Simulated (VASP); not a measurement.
# KZnP3O9 (P-6c2) in VASP: electric field gradients with r2SCAN

Aim: the electric field gradients of KZnP3O9 with r2SCAN.

Everything below comes from runs of VASP 6.6.1. Logs are shortened: lines on timing, memory, paths and dates and some standing lists are left out, and cuts for length are marked.

### 1 The cell of the first run

It takes space group P-6c2 (No. 188, hexagonal). Conventional cell: a = 6.691 Å, b = 6.691 Å, c = 10.010 Å, α = 90.00°, β = 90.00°, γ = 120.00°. K (site symmetry 32) has 12 O at 2.80 to 3.56 Å within 3.7 Å. Within 2.8 Å of Zn (site symmetry 32) lie 6 O at 2.12 Å. Within 2.0 Å of P (site symmetry m) lie 4 O at 1.50 to 1.62 Å. Within 2.0 Å of O (site symmetry 1) lie 1 P at 1.50 Å. Within 2.1 Å of O (site symmetry m) lie 2 P at 1.61 to 1.62 Å.

### 2 Electric field gradients, r2SCAN

Contents of POSCAR:

```
KZnP3O9
1.0
    6.6913499259      0.0000000000      0.0000000000
   -3.3456749629      5.7948790214      0.0000000000
    0.0000000000      0.0000000000     10.0097210000
K Zn P O
2 2 6 18
Direct
    0.0000000000      0.0000000000      0.0000000000
    0.0000000000      0.0000000000      0.5000000000
    0.6666666667      0.3333333333      0.0000000000
    0.6666666667      0.3333333333      0.5000000000
    0.3909540000      0.4406830000      0.2500000000
    0.5593170000      0.9502710000      0.2500000000
    0.3909540000      0.9502710000      0.7500000000
    0.0497290000      0.6090460000      0.2500000000
    0.5593170000      0.6090460000      0.7500000000
    0.0497290000      0.4406830000      0.7500000000
    0.9283980000      0.5927110000      0.1211910000
    0.4072890000      0.3356870000      0.1211910000
    0.9283980000      0.5927110000      0.3788090000
    0.9283980000      0.3356870000      0.6211910000
    0.6643130000      0.0716020000      0.1211910000
    0.4072890000      0.3356870000      0.3788090000
    0.4072890000      0.0716020000      0.6211910000
    0.9283980000      0.3356870000      0.8788090000
    0.6643130000      0.0716020000      0.3788090000
    0.4072890000      0.0716020000      0.8788090000
    0.6643130000      0.5927110000      0.6211910000
    0.6643130000      0.5927110000      0.8788090000
    0.1428280000      0.4283980000      0.2500000000
    0.5716020000      0.7144300000      0.2500000000
    0.1428280000      0.7144300000      0.7500000000
    0.2855700000      0.8571720000      0.2500000000
    0.5716020000      0.8571720000      0.7500000000
    0.2855700000      0.4283980000      0.7500000000
```

Contents of INCAR.step1:

```
ALGO     = Normal         # electronic algorithm
EDIFF    = 1E-4           # SCF threshold, eV
ENCUT    = 520            # plane-wave cutoff, eV
GGA      = PE             # functional
ISMEAR   = -1             # smearing method
LASPH    = True           # aspherical terms in the spheres
LCHARG   = False          # write CHGCAR
LREAL    = Auto         
LWAVE    = True           # write WAVECAR
NBANDS   = 110            # bands
NELM     = 100            # most SCF steps
PREC     = Accurate       # precision mode
SIGMA    = 0.02           # smearing width, eV
```

Contents of INCAR.step2:

```
ALGO     = Normal         # electronic algorithm
EDIFF    = 1E-8           # SCF threshold, eV
ENCUT    = 520            # plane-wave cutoff, eV
ISIF     = 2              # what is computed and relaxed
ISMEAR   = -1             # smearing method
ISTART   = 1            
LASPH    = True           # aspherical terms in the spheres
LCHARG   = False          # write CHGCAR
LEFG     = True         
LMIXTAU  = True         
LREAL    = Auto         
LWAVE    = False          # write WAVECAR
METAGGA  = R2SCAN         # meta-GGA
NBANDS   = 110            # bands
NELM     = 100            # most SCF steps
PREC     = Accurate       # precision mode
SIGMA    = 0.02           # smearing width, eV
```

Contents of KPOINTS:

```
k-points
0
Gamma
  4 4 3
```

Potentials or basis: VASP PAW PBE potentials, release 64 (K_sv, Zn, P, O).

On the command line:

```sh
> cat potpaw_PBE.64/K_sv/POTCAR potpaw_PBE.64/Zn/POTCAR potpaw_PBE.64/P/POTCAR potpaw_PBE.64/O/POTCAR > POTCAR
> cp INCAR.step1 INCAR
> mpirun -np 1 vasp_std > vasp.out
> cp INCAR.step2 INCAR
> mpirun -np 1 vasp_std > vasp.out
```

OUTCAR:

```text
EDIFF = 1E-8
   ENCUT = 520
   ISIF = 2
   ISMEAR = -1
   ISTART = 1
   LASPH = True
   LREAL = Auto
   METAGGA = R2SCAN
   NELM = 100
   PREC = Accurate

 ion  position               nearest neighbor table
   1  0.000  0.000  0.000-  11 2.80  18 2.80  22 2.80  15 2.80  12 2.80  20 2.80
   2  0.000  0.000  0.500-  13 2.80  14 2.80  21 2.80  19 2.80  16 2.80  17 2.80
   3  0.667  0.333  0.000-  15 2.12  18 2.12  20 2.12  11 2.12  22 2.12  12 2.12
   4  0.667  0.333  0.500-  19 2.12  14 2.12  17 2.12  13 2.12  21 2.12  16 2.12
   5  0.391  0.441  0.250-  12 1.50  16 1.50  24 1.61  23 1.62
   6  0.559  0.950  0.250-  15 1.50  19 1.50  26 1.61  24 1.62
   7  0.391  0.950  0.750-  17 1.50  20 1.50  27 1.61  25 1.62
   8  0.050  0.609  0.250-  11 1.50  13 1.50  23 1.61  26 1.62
   9  0.559  0.609  0.750-  21 1.50  22 1.50  28 1.61  27 1.62
  10  0.050  0.441  0.750-  14 1.50  18 1.50  25 1.61  28 1.62
  11  0.928  0.593  0.121-   8 1.50   3 2.12   1 2.80
  12  0.407  0.336  0.121-   5 1.50   3 2.12   1 2.80
  13  0.928  0.593  0.379-   8 1.50   4 2.12   2 2.80
  14  0.928  0.336  0.621-  10 1.50   4 2.12   2 2.80
  15  0.664  0.072  0.121-   6 1.50   3 2.12   1 2.80
  16  0.407  0.336  0.379-   5 1.50   4 2.12   2 2.80
  17  0.407  0.072  0.621-   7 1.50   4 2.12   2 2.80
  18  0.928  0.336  0.879-  10 1.50   3 2.12   1 2.80
  19  0.664  0.072  0.379-   6 1.50   4 2.12   2 2.80
  20  0.407  0.072  0.879-   7 1.50   3 2.12   1 2.80
  21  0.664  0.593  0.621-   9 1.50   4 2.12   2 2.80
  22  0.664  0.593  0.879-   9 1.50   3 2.12   1 2.80
  23  0.143  0.428  0.250-   8 1.61   5 1.62
  24  0.572  0.714  0.250-   5 1.61   6 1.62
  25  0.143  0.714  0.750-  10 1.61   7 1.62
  26  0.286  0.857  0.250-   6 1.61   8 1.62
  27  0.572  0.857  0.750-   7 1.61   9 1.62
  28  0.286  0.428  0.750-   9 1.61  10 1.62

  LATTYP: Found a hexagonal cell.
 ALAT       =     6.6913499259
 C/A-ratio  =     1.4959195246

  Lattice vectors:

 A1 = (   6.6913499259,   0.0000000000,   0.0000000000)
 A2 = (  -3.3456749629,   5.7948790214,   0.0000000000)
 A3 = (   0.0000000000,   0.0000000000,  10.0097210000)

Analysis of symmetry for initial positions (statically):
=====================================================================
 Subroutine PRICEL returns:
 Original cell was already a primitive cell.

 Routine SETGRP: Setting up the symmetry group for a
 hexagonal supercell.

 Subroutine GETGRP returns: Found 12 space group operations
 (whereof  6 operations were pure point group operations)
 out of a pool of 24 trial point group operations.

The static configuration has the point symmetry D_3 .
 The point group associated with its full space group is D_3h.

Analysis of symmetry for dynamics (positions and initial velocities):
=====================================================================
 Subroutine PRICEL returns:
 Original cell was already a primitive cell.

 Routine SETGRP: Setting up the symmetry group for a
 hexagonal supercell.

 Subroutine GETGRP returns: Found 12 space group operations
 (whereof  6 operations were pure point group operations)
 out of a pool of 24 trial point group operations.

The dynamic configuration has the point symmetry D_3 .
 The point group associated with its full space group is D_3h.

 Subroutine INISYM returns: Found 12 space group operations
 (whereof  6 operations are pure point group operations),
 and found     1 'primitive' translations

----------------------------------------------------------------------------------------

                                     Primitive cell

  volume of cell :     388.1326

  direct lattice vectors                    reciprocal lattice vectors
     6.691349926  0.000000000  0.000000000     0.149446675  0.086283078  0.000000000
[... 124 lines left out ...]
   NSW    =      0    number of steps for IOM
   IBRION =     -1    ionic relax: 0-MD 1-quasi-New 2-CG
   NFREE  =      0    steps in history (QN), initial steepest desc. (CG)
   ISIF   =      2    stress and relaxation
   ISYM   =      2    0-nonsym 1-usesym 2-fastsym
   POTIM  = 0.5000    time-step for ionic-motion
   TEBEG  =    0.0;   TEEND  =   0.0 temperature during run
   PSTRESS=    0.0 pullay stress
   NELECT =     180.0000    total number of electrons
   NUPDOWN=      -1.0000    fix difference up-down
   EMIN   =  10.00;   EMAX   =-10.00  energy-range for DOS
   EFERMI =   0.00;   METHOD = LEGACY
   ISMEAR =    -1;   SIGMA  =   0.02  broadening in eV -4-tet -1-fermi 0-gaus
   EFERMI_NEDOS =   21; number of points for ismear=-14 and -15
   IALGO  =     38    algorithm
   IMIX   =      4    mixing-type and parameters
     AMIX     =   0.40;   BMIX     =  1.00
     AMIX_MAG =   1.60;   BMIX_MAG =  1.00
  volume/ion in A,a.u.               =      13.86        93.54
  Fermi-wavevector in a.u.,A,eV,Ry     =   1.267182  2.394627 21.847556  1.605750
  Thomas-Fermi vector in A             =   2.400343
   LORBIT       =      0    0 simple, 1 ext, 2 COOP (PROOUT), +10 PAW based schemes
   METAGGA = R2SCAN    functional components
   LHFCALC =     F    Hartree Fock is set to
   AEXX    =    0.0000 exact exchange contribution
   IVDW    =     0    specifies the selected vdW correction
   LEPSILON=     F    determine dielectric tensor
   LRPA    =     F    only Hartree local field effects (RPA)
 non-spin polarized calculation
  energy-cutoff  :      520.00
  volume of cell :      388.13
 maximum number of plane-waves:     10477
 NGX is ok and might be reduce to    50
   NGX = 25   NGY = 25   NGZ = 37

 number of electron     180.0000005 magnetization

 Free energy of the ion-electron system (eV)
  ---------------------------------------------------
  ext. energy  EPLUGINS =         0.00000000
  ---------------------------------------------------
  free energy    TOTEN  =      -256.22256572 eV

  energy without entropy =     -256.22256572  energy(sigma->0) =     -256.22256572

 E-fermi :   0.5596     XC(G=0):  -9.6131

 val. band max:        0.0380933838   @ k =   0.5000   0.0000   0.0000
 cond. band min:       5.1929349254   @ k =   0.0000   0.0000   0.0000
 fundamental gap:      5.1548415417
 Fermi energy:         0.5596282522

 k-point     1 :       0.0000    0.0000    0.0000
  band No.  band energies     occupation
      1     -28.0795      2.00000
      2     -28.0786      2.00000
      3     -22.9594      2.00000
      4     -22.9449      2.00000
      5     -21.3822      2.00000
      6     -21.3822      2.00000
[... 829 lines left out ...]
    101       8.7390      0.00000
    102       8.9088      0.00000
 [bands above 102 left out]

------------------------ aborting loop because EDIFF is reached ----------------------------------------

  FORCE on cell =-STRESS in cart. coord.  units (eV):
  Direction    XX          YY          ZZ          XY          YZ          ZX
  --------------------------------------------------------------------------------------
  -------------------------------------------------------------------------------------
  Total      -11.2429430    -11.2429430    -14.8753525     -0.0000000      0.0000000     -0.0000000
  in kB      -46.4098859    -46.4098859    -61.4041549     -0.0000000      0.0000000     -0.0000000
  external PRESSURE =     -51.4079756 kB  Pullay stress =       0.0000000 kB

 VOLUME and BASIS-vectors are now :
 -----------------------------------------------------------------------------
  energy-cutoff  :      520.00
  volume of cell :      388.13
      direct lattice vectors                 reciprocal lattice vectors
     6.691349926  0.000000000  0.000000000     0.149446675  0.086283078  0.000000000
    -3.345674963  5.794879021  0.000000000     0.000000000  0.172566156  0.000000000
     0.000000000  0.000000000 10.009721000     0.000000000  0.000000000  0.099902884

 POSITION                                       TOTAL-FORCE (eV/Angst)
 -----------------------------------------------------------------------------------
      0.00000      0.00000      0.00000        -0.000000     -0.000000     -0.000000
      0.00000      0.00000      5.00486        -0.000000     -0.000000     -0.000000
      3.34567      1.93163      0.00000        -0.000000     -0.000000     -0.000000
      3.34567      1.93163      5.00486        -0.000000     -0.000000     -0.000000
      1.14163      2.55370      2.50243        -0.028673      0.025804     -0.000000
      0.56329      5.50671      2.50243        -0.008010     -0.037733     -0.000000
[... 20 lines left out ...]
      0.95697      4.96721      7.50729        -0.250237     -0.275176     -0.000000
      0.47757      2.48251      7.50729        -0.113191      0.354300     -0.000000
 -----------------------------------------------------------------------------------
    total drift:                               -0.000003      0.000002      0.000000

  FREE ENERGIE OF THE ION-ELECTRON SYSTEM (eV)
  ---------------------------------------------------
  free  energy   TOTEN  =      -256.2225657236 eV

  energy  without entropy=     -256.2225657236  energy(sigma->0) =     -256.22256572

 Electric field gradients (V/A^2)
---------------------------------------------------------------------
 ion       V_xx      V_yy      V_zz      V_xy      V_xz      V_yz
---------------------------------------------------------------------
   1     -11.291   -11.292    22.583    -0.001     0.000     0.000
   2     -11.291   -11.292    22.583    -0.001    -0.000    -0.000
   3       3.768     3.771    -7.539     0.003     0.000     0.000
   4       3.768     3.771    -7.539     0.003    -0.000    -0.000
   5      50.248    32.138   -82.386    34.908    -0.000    -0.000
   6      66.895    15.491   -82.385   -25.295     0.000    -0.000
[... 20 lines left out ...]
  27      64.127    39.180  -103.307   -87.838     0.000    -0.000
  28     121.487   -18.180  -103.308    54.718     0.000    -0.000
---------------------------------------------------------------------

 Electric field gradients after diagonalization (V/A^2)
 (convention: |V_zz| > |V_xx| > |V_yy|)
----------------------------------------------------------------------
 ion       V_xx      V_yy      V_zz     asymmetry (V_yy - V_xx)/ V_zz
----------------------------------------------------------------------
   1     -11.292   -11.291    22.583       0.000
   2     -11.292   -11.291    22.583       0.000
   3       3.772     3.766    -7.539       0.001
   4       3.772     3.766    -7.539       0.001
   5      77.256     5.129   -82.386       0.875
   6      77.254     5.131   -82.385       0.875
[... 20 lines left out ...]
  27    -103.307   -37.066   140.373       0.472
  28    -103.308   -37.063   140.371       0.472
----------------------------------------------------------------------

           NMR quadrupolar parameters

 Cq : quadrupolar parameter    Cq=e*Q*V_zz/h
 eta: asymmetry parameters     (V_yy - V_xx)/ V_zz
 Q  : nuclear electric quadrupole moment in mb (millibarn)
----------------------------------------------------------------------
 ion       Cq(MHz)       eta       Q (mb)
----------------------------------------------------------------------
   1       0.055       0.000       1.000
   2       0.055       0.000       1.000
   3      -0.018       0.001       1.000
   4      -0.018       0.001       1.000
   5      -0.199       0.875       1.000
   6      -0.199       0.875       1.000
[... 20 lines left out ...]
  27       0.339       0.472       1.000
  28       0.339       0.472       1.000
----------------------------------------------------------------------
```

Run time: 55 min. Hardware: 1 thread of Intel Xeon Platinum 8259CL at 2.50GHz (Skylake/Cascade Lake), shared host; peak memory 0.68 GiB.

What came out:

```yaml
Free_energy: -256.2226 eV
Pressure: -5.1 GPa
Largest_force: 0.559 eV/Å
Band_gap_on_the_k_mesh: 5.15 eV, indirect (least direct gap 5.36 eV)
```

Forces on the atoms (eV/Å):
```
K    0.000  0.000  0.000
K    0.000  0.000  0.000
Zn   0.000  0.000  0.000
Zn   0.000  0.000  0.000
P   -0.029  0.026  0.000
P   -0.008 -0.038  0.000
P    0.008 -0.038  0.000
P    0.037  0.012  0.000
P   -0.037  0.012  0.000
P    0.029  0.026  0.000
O    0.283 -0.080  0.475
O   -0.072  0.285  0.475
O    0.283 -0.080 -0.475
O    0.072  0.285  0.475
O   -0.210 -0.205  0.475
O   -0.072  0.285 -0.475
O    0.210 -0.205  0.475
O    0.072  0.285 -0.475
O   -0.210 -0.205 -0.475
O    0.210 -0.205 -0.475
O   -0.283 -0.080  0.475
O   -0.283 -0.080 -0.475
O    0.113  0.354  0.000
O   -0.363 -0.079  0.000
O    0.363 -0.079  0.000
O    0.250 -0.275  0.000
O   -0.250 -0.275  0.000
O   -0.113  0.354  0.000
```

Levels at points of the mesh, in eV from the valence-band top:
```tsv
k point	band 86	band 87	band 88	band 89	band 90	band 91	band 92	band 93	band 94	band 95
(0.00, 0.00, 0.00)	-0.37	-0.37	-0.25	-0.20	-0.20	5.15	6.92	7.91	8.04	8.11
(0.50, 0.00, 0.00)	-0.41	-0.30	-0.28	-0.27	0.00	6.37	7.11	7.65	7.75	7.84
```

Electric field gradients, principal values (V/Å²):
| atom | least | middle | greatest (by size) |
| --- | --- | --- | --- |
| 1 K | -11.291 | -11.292 | 22.583 |
| 2 K | -11.291 | -11.292 | 22.583 |
| 3 Zn | 3.766 | 3.772 | -7.539 |
| 4 Zn | 3.766 | 3.772 | -7.539 |
| 5 P | 5.129 | 77.256 | -82.386 |
| 6 P | 5.131 | 77.254 | -82.385 |
| 7 P | 5.130 | 77.255 | -82.385 |
| 8 P | 5.130 | 77.255 | -82.385 |
| 9 P | 5.129 | 77.256 | -82.386 |
| 10 P | 5.131 | 77.254 | -82.385 |
| 11 O | -29.248 | -65.462 | 94.710 |
| 12 O | -29.248 | -65.462 | 94.710 |
| 13 O | -29.248 | -65.462 | 94.710 |
| 14 O | -29.246 | -65.464 | 94.709 |
| 15 O | -29.246 | -65.464 | 94.709 |
| 16 O | -29.248 | -65.462 | 94.710 |
| 17 O | -29.248 | -65.462 | 94.710 |
| 18 O | -29.246 | -65.464 | 94.709 |
| 19 O | -29.246 | -65.464 | 94.709 |
| 20 O | -29.248 | -65.462 | 94.710 |
| 21 O | -29.248 | -65.462 | 94.710 |
| 22 O | -29.248 | -65.462 | 94.710 |
| 23 O | -37.066 | -103.307 | 140.373 |
| 24 O | -37.063 | -103.308 | 140.371 |
| 25 O | -37.062 | -103.308 | 140.371 |
| 26 O | -37.062 | -103.308 | 140.371 |
| 27 O | -37.066 | -103.307 | 140.373 |
| 28 O | -37.063 | -103.308 | 140.371 |

Caveat: without QUAD_EFG the Cq values of the log hold for a quadrupole moment of 1 mb, not for the nuclei; the PAW data sets were made with another functional, which shifts forces and pressure a little.
